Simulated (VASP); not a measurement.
# Rb2ThSi3O9 (P6_3/m) in VASP: single point with PBE

Aim: the single point of Rb2ThSi3O9 with PBE.

Program: VASP 6.6.1. These are calculated values, not measurements. Logs are shortened: lines on timing, memory, paths and dates and some standing lists are left out, and cuts for length are marked.

### Step 1. The cell of the first run

Symmetry: P6_3/m, No. 176, hexagonal system. Conventional cell: a = 7.306 Å, b = 7.306 Å, c = 10.604 Å, α = 90.00°, β = 90.00°, γ = 120.00°. Th (site symmetry -3) has 6 O at 2.30 Å within 3.0 Å. Within 4.1 Å of Rb (site symmetry 3) lie 12 O at 2.98 to 3.61 Å and 6 Si at 3.72 to 3.78 Å and 1 Rb at 4.04 Å. Si (site symmetry m) has 4 O at 1.60 to 1.65 Å within 2.1 Å. O (site symmetry m) has 2 Si at 1.64 to 1.65 Å within 2.2 Å. Within 2.1 Å of O (site symmetry 1) lie 1 Si at 1.60 Å.

### Step 2. Single point, PBE

File INCAR:

```
  PREC = Accurate
  ENCUT = 520
  EDIFF = 1E-6
  ISMEAR = -1
  SIGMA = 0.02
  LREAL = Auto
  LASPH = True
  NELM = 80
  ALGO = Normal
  ISIF = 2
  LWAVE = False
  LCHARG = True
  GGA = PE
  LELF = True
  LVHAR = True
  NBANDS = 117
```

File KPOINTS:

```
regular mesh
0
Gamma
  3 3 2
```

File POSCAR:

```
Rb2ThSi3O9
1.0
    7.3064000000      0.0000000000      0.0000000000
   -3.6532000000      6.3275280102      0.0000000000
    0.0000000000      0.0000000000     10.6040000000
Th Rb Si O
2 4 6 18
Direct
    0.0000000000      0.0000000000      0.5000000000
    0.0000000000      0.0000000000      0.0000000000
    0.6666666667      0.3333333333      0.4406800000
    0.3333333333      0.6666666667      0.9406800000
    0.3333333333      0.6666666667      0.5593200000
    0.6666666667      0.3333333333      0.0593200000
    0.7325000000      0.1340000000      0.7500000000
    0.1340000000      0.4015000000      0.2500000000
    0.4015000000      0.2675000000      0.7500000000
    0.2675000000      0.8660000000      0.2500000000
    0.8660000000      0.5985000000      0.7500000000
    0.5985000000      0.7325000000      0.2500000000
    0.4931000000      0.1032000000      0.7500000000
    0.1032000000      0.6101000000      0.2500000000
    0.6101000000      0.5069000000      0.7500000000
    0.5069000000      0.8968000000      0.2500000000
    0.8968000000      0.3899000000      0.7500000000
    0.3899000000      0.4931000000      0.2500000000
    0.0320000000      0.2746000000      0.3776000000
    0.2746000000      0.2426000000      0.8776000000
    0.2426000000      0.9680000000      0.3776000000
    0.9680000000      0.7254000000      0.8776000000
    0.7254000000      0.7574000000      0.3776000000
    0.7574000000      0.0320000000      0.8776000000
    0.9680000000      0.7254000000      0.6224000000
    0.7254000000      0.7574000000      0.1224000000
    0.7574000000      0.0320000000      0.6224000000
    0.0320000000      0.2746000000      0.1224000000
    0.2746000000      0.2426000000      0.6224000000
    0.2426000000      0.9680000000      0.1224000000
```

Potentials or basis: VASP PAW PBE potentials, release 64 (Th, Rb_sv, Si, O).

Launch:

```bash
$ cat potpaw_PBE.64/Th/POTCAR potpaw_PBE.64/Rb_sv/POTCAR potpaw_PBE.64/Si/POTCAR potpaw_PBE.64/O/POTCAR > POTCAR
$ mpirun -np 1 vasp_std > vasp.out
```

OUTCAR:

```text
PREC = Accurate
   ENCUT = 520
   EDIFF = 1E-6
   ISMEAR = -1
   LREAL = Auto
   LASPH = True
   NELM = 80
   ISIF = 2
   GGA = PE

 ion  position               nearest neighbor table
   1  0.000  0.000  0.500-  19 2.30  25 2.30  23 2.30  29 2.30  27 2.30  21 2.30   3 4.26   5 4.26
                             5 4.26   3 4.26   3 4.26   5 4.26
   2  0.000  0.000  0.000-  22 2.30  28 2.30  26 2.30  20 2.30  24 2.30  30 2.30   4 4.26   6 4.26
                             4 4.26   6 4.26   6 4.26   4 4.26
   3  0.667  0.333  0.441-  19 2.98  21 2.98  23 2.98  27 3.23  25 3.23  29 3.23  16 3.45  14 3.45
                            18 3.45  17 3.61  13 3.61  15 3.61   7 3.72  11 3.72   9 3.72   8 3.78
   4  0.333  0.667  0.941-  22 2.98  24 2.98  20 2.98  30 3.23  28 3.23  26 3.23  13 3.45  17 3.45
                            15 3.45  14 3.61  16 3.61  18 3.61  10 3.72   8 3.72  12 3.72  11 3.78
   5  0.333  0.667  0.559-  25 2.98  27 2.98  29 2.98  21 3.23  19 3.23  23 3.23  13 3.45  17 3.45
                            15 3.45  14 3.61  16 3.61  18 3.61  10 3.72   8 3.72  12 3.72  11 3.78
   6  0.667  0.333  0.059-  28 2.98  30 2.98  26 2.98  24 3.23  22 3.23  20 3.23  16 3.45  14 3.45
                            18 3.45  17 3.61  13 3.61  15 3.61   7 3.72  11 3.72   9 3.72   8 3.78
   7  0.733  0.134  0.750-  24 1.60  27 1.60  17 1.64  13 1.65  11 3.03   9 3.03   3 3.72   6 3.72
                             5 3.78   4 3.78
   8  0.134  0.401  0.250-  19 1.60  28 1.60  18 1.64  14 1.65  10 3.03  12 3.03   4 3.72   5 3.72
                             3 3.78   6 3.78
   9  0.401  0.267  0.750-  20 1.60  29 1.60  13 1.64  15 1.65  11 3.03   7 3.03   3 3.72   6 3.72
                             5 3.78   4 3.78
  10  0.267  0.866  0.250-  21 1.60  30 1.60  14 1.64  16 1.65   8 3.03  12 3.03   4 3.72   5 3.72
                             3 3.78   6 3.78
  11  0.866  0.599  0.750-  22 1.60  25 1.60  15 1.64  17 1.65   7 3.03   9 3.03   3 3.72   6 3.72
[... 7 lines left out ...]
  17  0.897  0.390  0.750-   7 1.64  11 1.65   4 3.45   5 3.45   3 3.61   6 3.61
  18  0.390  0.493  0.250-   8 1.64  12 1.65   3 3.45   6 3.45   5 3.61   4 3.61
  19  0.032  0.275  0.378-   8 1.60   1 2.30   3 2.98   5 3.23
  20  0.275  0.243  0.878-   9 1.60   2 2.30   4 2.98   6 3.23
  21  0.243  0.968  0.378-  10 1.60   1 2.30   3 2.98   5 3.23
  22  0.968  0.725  0.878-  11 1.60   2 2.30   4 2.98   6 3.23
  23  0.725  0.757  0.378-  12 1.60   1 2.30   3 2.98   5 3.23
  24  0.757  0.032  0.878-   7 1.60   2 2.30   4 2.98   6 3.23
  25  0.968  0.725  0.622-  11 1.60   1 2.30   5 2.98   3 3.23
  26  0.725  0.757  0.122-  12 1.60   2 2.30   6 2.98   4 3.23
  27  0.757  0.032  0.622-   7 1.60   1 2.30   5 2.98   3 3.23
  28  0.032  0.275  0.122-   8 1.60   2 2.30   6 2.98   4 3.23
  29  0.275  0.243  0.622-   9 1.60   1 2.30   5 2.98   3 3.23
  30  0.243  0.968  0.122-  10 1.60   2 2.30   6 2.98   4 3.23

  LATTYP: Found a hexagonal cell.
 ALAT       =     7.3064000000
 C/A-ratio  =     1.4513303405

  Lattice vectors:

 A1 = (   7.3064000000,   0.0000000000,   0.0000000000)
 A2 = (  -3.6532000000,   6.3275280102,   0.0000000000)
 A3 = (   0.0000000000,   0.0000000000,  10.6040000000)

Analysis of symmetry for initial positions (statically):
=====================================================================
 Subroutine PRICEL returns:
 Original cell was already a primitive cell.

 Routine SETGRP: Setting up the symmetry group for a
 hexagonal supercell.

 Subroutine GETGRP returns: Found 12 space group operations
 (whereof  6 operations were pure point group operations)
 out of a pool of 24 trial point group operations.

The static configuration has the point symmetry S_6 .
 The point group associated with its full space group is C_6h.

Analysis of symmetry for dynamics (positions and initial velocities):
=====================================================================
 Subroutine PRICEL returns:
 Original cell was already a primitive cell.

 Routine SETGRP: Setting up the symmetry group for a
 hexagonal supercell.

 Subroutine GETGRP returns: Found 12 space group operations
 (whereof  6 operations were pure point group operations)
 out of a pool of 24 trial point group operations.

The dynamic configuration has the point symmetry S_6 .
 The point group associated with its full space group is C_6h.

 Subroutine INISYM returns: Found 12 space group operations
 (whereof  6 operations are pure point group operations),
 and found     1 'primitive' translations

----------------------------------------------------------------------------------------

                                     Primitive cell

  volume of cell :     490.2383

  direct lattice vectors                    reciprocal lattice vectors
     7.306400000  0.000000000  0.000000000     0.136866309  0.079019800  0.000000000
    -3.653200000  6.327528010  0.000000000     0.000000000  0.158039601  0.000000000
     0.000000000  0.000000000 10.604000000     0.000000000  0.000000000  0.094304036

  length of vectors
     7.306400000  7.306400000 10.604000000     0.158039601  0.158039601  0.094304036

  position of ions in fractional coordinates (direct lattice)
     0.000000000  0.000000000  0.500000000
     0.000000000  0.000000000  0.000000000
     0.666666667  0.333333333  0.440680000
     0.333333333  0.666666667  0.940680000
     0.333333333  0.666666667  0.559320000
     0.666666667  0.333333333  0.059320000
[... 22 lines left out ...]
     0.274600000  0.242600000  0.622400000
     0.242600000  0.968000000  0.122400000

  ion indices of the primitive-cell ions
   primitive index   ion index
                 1           1
                 2           2
                 3           3
                 4           4
                 5           5
                 6           6
[... 22 lines left out ...]
                29          29
                30          30

----------------------------------------------------------------------------------------

 KPOINTS: regular mesh

Automatic generation of k-mesh.
 Grid dimensions read from file:
 generate k-points for:    3    3    2

 Generating k-lattice:

  Cartesian coordinates                     Fractional coordinates (reciprocal lattice)
     0.045622103  0.026339933  0.000000000     0.333333333  0.000000000  0.000000000
     0.000000000  0.052679867  0.000000000     0.000000000  0.333333333  0.000000000
     0.000000000  0.000000000  0.047152018     0.000000000  0.000000000  0.500000000

  Length of vectors
     0.052679867  0.052679867  0.047152018

  Shift w.r.t. Gamma in fractional coordinates (k-lattice)
     0.000000000  0.000000000  0.000000000

 Subroutine IBZKPT returns following result:
 ===========================================

 Found      6 irreducible k-points:

 Following reciprocal coordinates:
            Coordinates               Weight
  0.000000  0.000000  0.000000      1.000000
  0.333333  0.000000  0.000000      6.000000
  0.333333  0.333333  0.000000      2.000000
  0.000000  0.000000  0.500000      1.000000
  0.333333  0.000000  0.500000      6.000000
  0.333333  0.333333  0.500000      2.000000
   k-points           NKPTS =      6   k-points in BZ     NKDIM =      6   number of bands    NBANDS=    117
   number of dos      NEDOS =    301   number of ions     NIONS =     30
   total plane-waves  NPLWV = 233280
   dimension x,y,z NGX =    54 NGY =   54 NGZ =   80
   dimension x,y,z NGXF=   108 NGYF=  108 NGZF=  160
   ions per type =               2   4   6  18
   NGX,Y,Z   is equivalent  to a cutoff of  12.29, 12.29, 12.54 a.u.
   NGXF,Y,Z  is equivalent  to a cutoff of  24.57, 24.57, 25.08 a.u.
 SYSTEM =  unknown system
   PREC   = accura    normal or accurate (medium, high low for compatibility)
   ISTART =      0    job   : 0-new  1-cont  2-samecut
   ICHARG =      2    charge: 1-file 2-atom 10-const
   ISPIN  =      1    spin polarized calculation?
   LNONCOLLINEAR =      F non collinear calculations
   LSORBIT =      F    spin-orbit coupling
   LASPH  =      T    aspherical Exc in radial PAW
   ENCUT  =  520.0 eV  38.22 Ry    6.18 a.u.  13.59 13.59 19.72*2*pi/ulx,y,z
   NELM   =     80;   NELMIN=  2; NELMDL= -5     # of ELM steps
   EDIFF  = 0.1E-05   stopping-criterion for ELM
   LREAL  =      T    real-space projection
   EDIFFG = 0.1E-04   stopping-criterion for IOM
   NSW    =      0    number of steps for IOM
   IBRION =     -1    ionic relax: 0-MD 1-quasi-New 2-CG
   NFREE  =      0    steps in history (QN), initial steepest desc. (CG)
   ISIF   =      2    stress and relaxation
   ISYM   =      2    0-nonsym 1-usesym 2-fastsym
   POTIM  = 0.5000    time-step for ionic-motion
   TEBEG  =    0.0;   TEEND  =   0.0 temperature during run
   PSTRESS=    0.0 pullay stress
   NELECT =     192.0000    total number of electrons
   NUPDOWN=      -1.0000    fix difference up-down
   EMIN   =  10.00;   EMAX   =-10.00  energy-range for DOS
   EFERMI =   0.00;   METHOD = LEGACY
   ISMEAR =    -1;   SIGMA  =   0.02  broadening in eV -4-tet -1-fermi 0-gaus
   EFERMI_NEDOS =   21; number of points for ismear=-14 and -15
   IALGO  =     38    algorithm
   IMIX   =      4    mixing-type and parameters
     AMIX     =   0.40;   BMIX     =  1.00
     AMIX_MAG =   1.60;   BMIX_MAG =  1.00
  volume/ion in A,a.u.               =      16.34       110.28
  Fermi-wavevector in a.u.,A,eV,Ry     =   1.197768  2.263454 19.519584  1.434649
  Thomas-Fermi vector in A             =   2.333675
   LORBIT       =      0    0 simple, 1 ext, 2 COOP (PROOUT), +10 PAW based schemes
   GGA     = PE    functional components
   LHFCALC =     F    Hartree Fock is set to
   AEXX    =    0.0000 exact exchange contribution
   IVDW    =     0    specifies the selected vdW correction
   LEPSILON=     F    determine dielectric tensor
   LRPA    =     F    only Hartree local field effects (RPA)
 non-spin polarized calculation
  energy-cutoff  :      520.00
  volume of cell :      490.24
 maximum number of plane-waves:     13276
 NGX is ok and might be reduce to    54
   NGX = 27   NGY = 27   NGZ = 39

 number of electron     192.0000003 magnetization

 Free energy of the ion-electron system (eV)
  ---------------------------------------------------
  ext. energy  EPLUGINS =         0.00000000
  ---------------------------------------------------
  free energy    TOTEN  =      -227.04662313 eV

  energy without entropy =     -227.04662313  energy(sigma->0) =     -227.04662313

 E-fermi :   1.6503     XC(G=0):  -9.0270

 val. band max:        1.0761537370   @ k =   0.3333   0.0000   0.0000
 cond. band min:       5.7447044880   @ k =   0.0000   0.0000   0.0000
 fundamental gap:      4.6685507510
 Fermi energy:         1.6502926305

 k-point     1 :       0.0000    0.0000    0.0000
  band No.  band energies     occupation
      1     -34.9965      2.00000
      2     -34.9960      2.00000
      3     -23.4758      2.00000
      4     -23.4626      2.00000
      5     -23.4600      2.00000
      6     -23.4479      2.00000
[... 655 lines left out ...]
    107       7.6222      0.00000
    108       7.6222      0.00000
 [bands above 108 left out]

------------------------ aborting loop because EDIFF is reached ----------------------------------------

  FORCE on cell =-STRESS in cart. coord.  units (eV):
  Direction    XX          YY          ZZ          XY          YZ          ZX
  --------------------------------------------------------------------------------------
  -------------------------------------------------------------------------------------
  Total       14.0521264     14.0521264     16.8849872      0.0000010      0.0000000     -0.0000000
  in kB       45.9246009     45.9246009     55.1828440      0.0000031      0.0000000     -0.0000000
  external PRESSURE =      49.0106820 kB  Pullay stress =       0.0000000 kB

 VOLUME and BASIS-vectors are now :
 -----------------------------------------------------------------------------
  energy-cutoff  :      520.00
  volume of cell :      490.24
      direct lattice vectors                 reciprocal lattice vectors
     7.306400000  0.000000000  0.000000000     0.136866309  0.079019800  0.000000000
    -3.653200000  6.327528010  0.000000000     0.000000000  0.158039601  0.000000000
     0.000000000  0.000000000 10.604000000     0.000000000  0.000000000  0.094304036

 POSITION                                       TOTAL-FORCE (eV/Angst)
 -----------------------------------------------------------------------------------
      0.00000      0.00000      5.30200         0.000000     -0.000000      0.000000
      0.00000      0.00000      0.00000         0.000000     -0.000000      0.000000
      3.65320      2.10918      4.67297         0.000000     -0.000000      0.007205
     -0.00000      4.21835      9.97497         0.000000     -0.000000      0.007205
     -0.00000      4.21835      5.93103         0.000000     -0.000000     -0.007205
      3.65320      2.10918      0.62903         0.000000     -0.000000     -0.007205
[... 22 lines left out ...]
      1.12007      1.53506      6.59993        -0.382377     -0.007657     -0.619568
     -1.76376      6.12505      1.29793        -0.197820      0.327320     -0.619568
 -----------------------------------------------------------------------------------
    total drift:                               -0.000000     -0.000000     -0.000000

  FREE ENERGIE OF THE ION-ELECTRON SYSTEM (eV)
  ---------------------------------------------------
  free  energy   TOTEN  =      -227.0466231344 eV

  energy  without entropy=     -227.0466231344  energy(sigma->0) =     -227.04662313
```

Run time: 24 min. Hardware: 1 thread of AMD EPYC 7R43 (Zen 3), shared host; peak memory 0.59 GiB.

What came out:

```
Free energy            : -227.0466 eV
Pressure               : 4.9 GPa
Largest force          : 0.728 eV/Å
Band gap on the k mesh : 4.67 eV (least direct gap 4.73 eV)
```

Forces in eV/Å, atoms in the order of the input:
```
Th   0.000  0.000  0.000
Th   0.000  0.000  0.000
Rb   0.000  0.000  0.007
Rb   0.000  0.000  0.007
Rb   0.000  0.000 -0.007
Rb   0.000  0.000 -0.007
Si  -0.075  0.031  0.000
Si  -0.011  0.081  0.000
Si   0.065  0.050  0.000
Si   0.075 -0.031  0.000
Si   0.011 -0.081  0.000
Si  -0.065 -0.050  0.000
O   -0.107 -0.522  0.000
O   -0.506 -0.168  0.000
O   -0.398  0.354  0.000
O    0.107  0.522  0.000
O    0.506  0.168  0.000
O    0.398 -0.354  0.000
O   -0.185 -0.335  0.620
O   -0.382 -0.008  0.620
O   -0.198  0.327  0.620
O    0.185  0.335  0.620
O    0.382  0.008  0.620
O    0.198 -0.327  0.620
O    0.185  0.335 -0.620
O    0.382  0.008 -0.620
O    0.198 -0.327 -0.620
O   -0.185 -0.335 -0.620
O   -0.382 -0.008 -0.620
O   -0.198  0.327 -0.620
```

Stress tensor (GPa, compression positive):
```
4.59 0.00 0.00
0.00 4.59 0.00
0.00 0.00 5.52
```

Levels at points of the mesh, in eV from the valence-band top:
```
           k point  band 94  band 95  band 96  band 97  band 98  band 99
(0.00, 0.00, 0.00)    -0.07    -0.07    -0.06     4.67     5.81     5.93
(0.00, 0.00, 0.50)    -0.35    -0.19    -0.19     5.36     5.36     5.87
```

Caveat: the cell stands under pressure; spin-orbit coupling is left out, which moves the levels of the heavy elements. As with any semilocal functional, this PBE gap is likely too small.
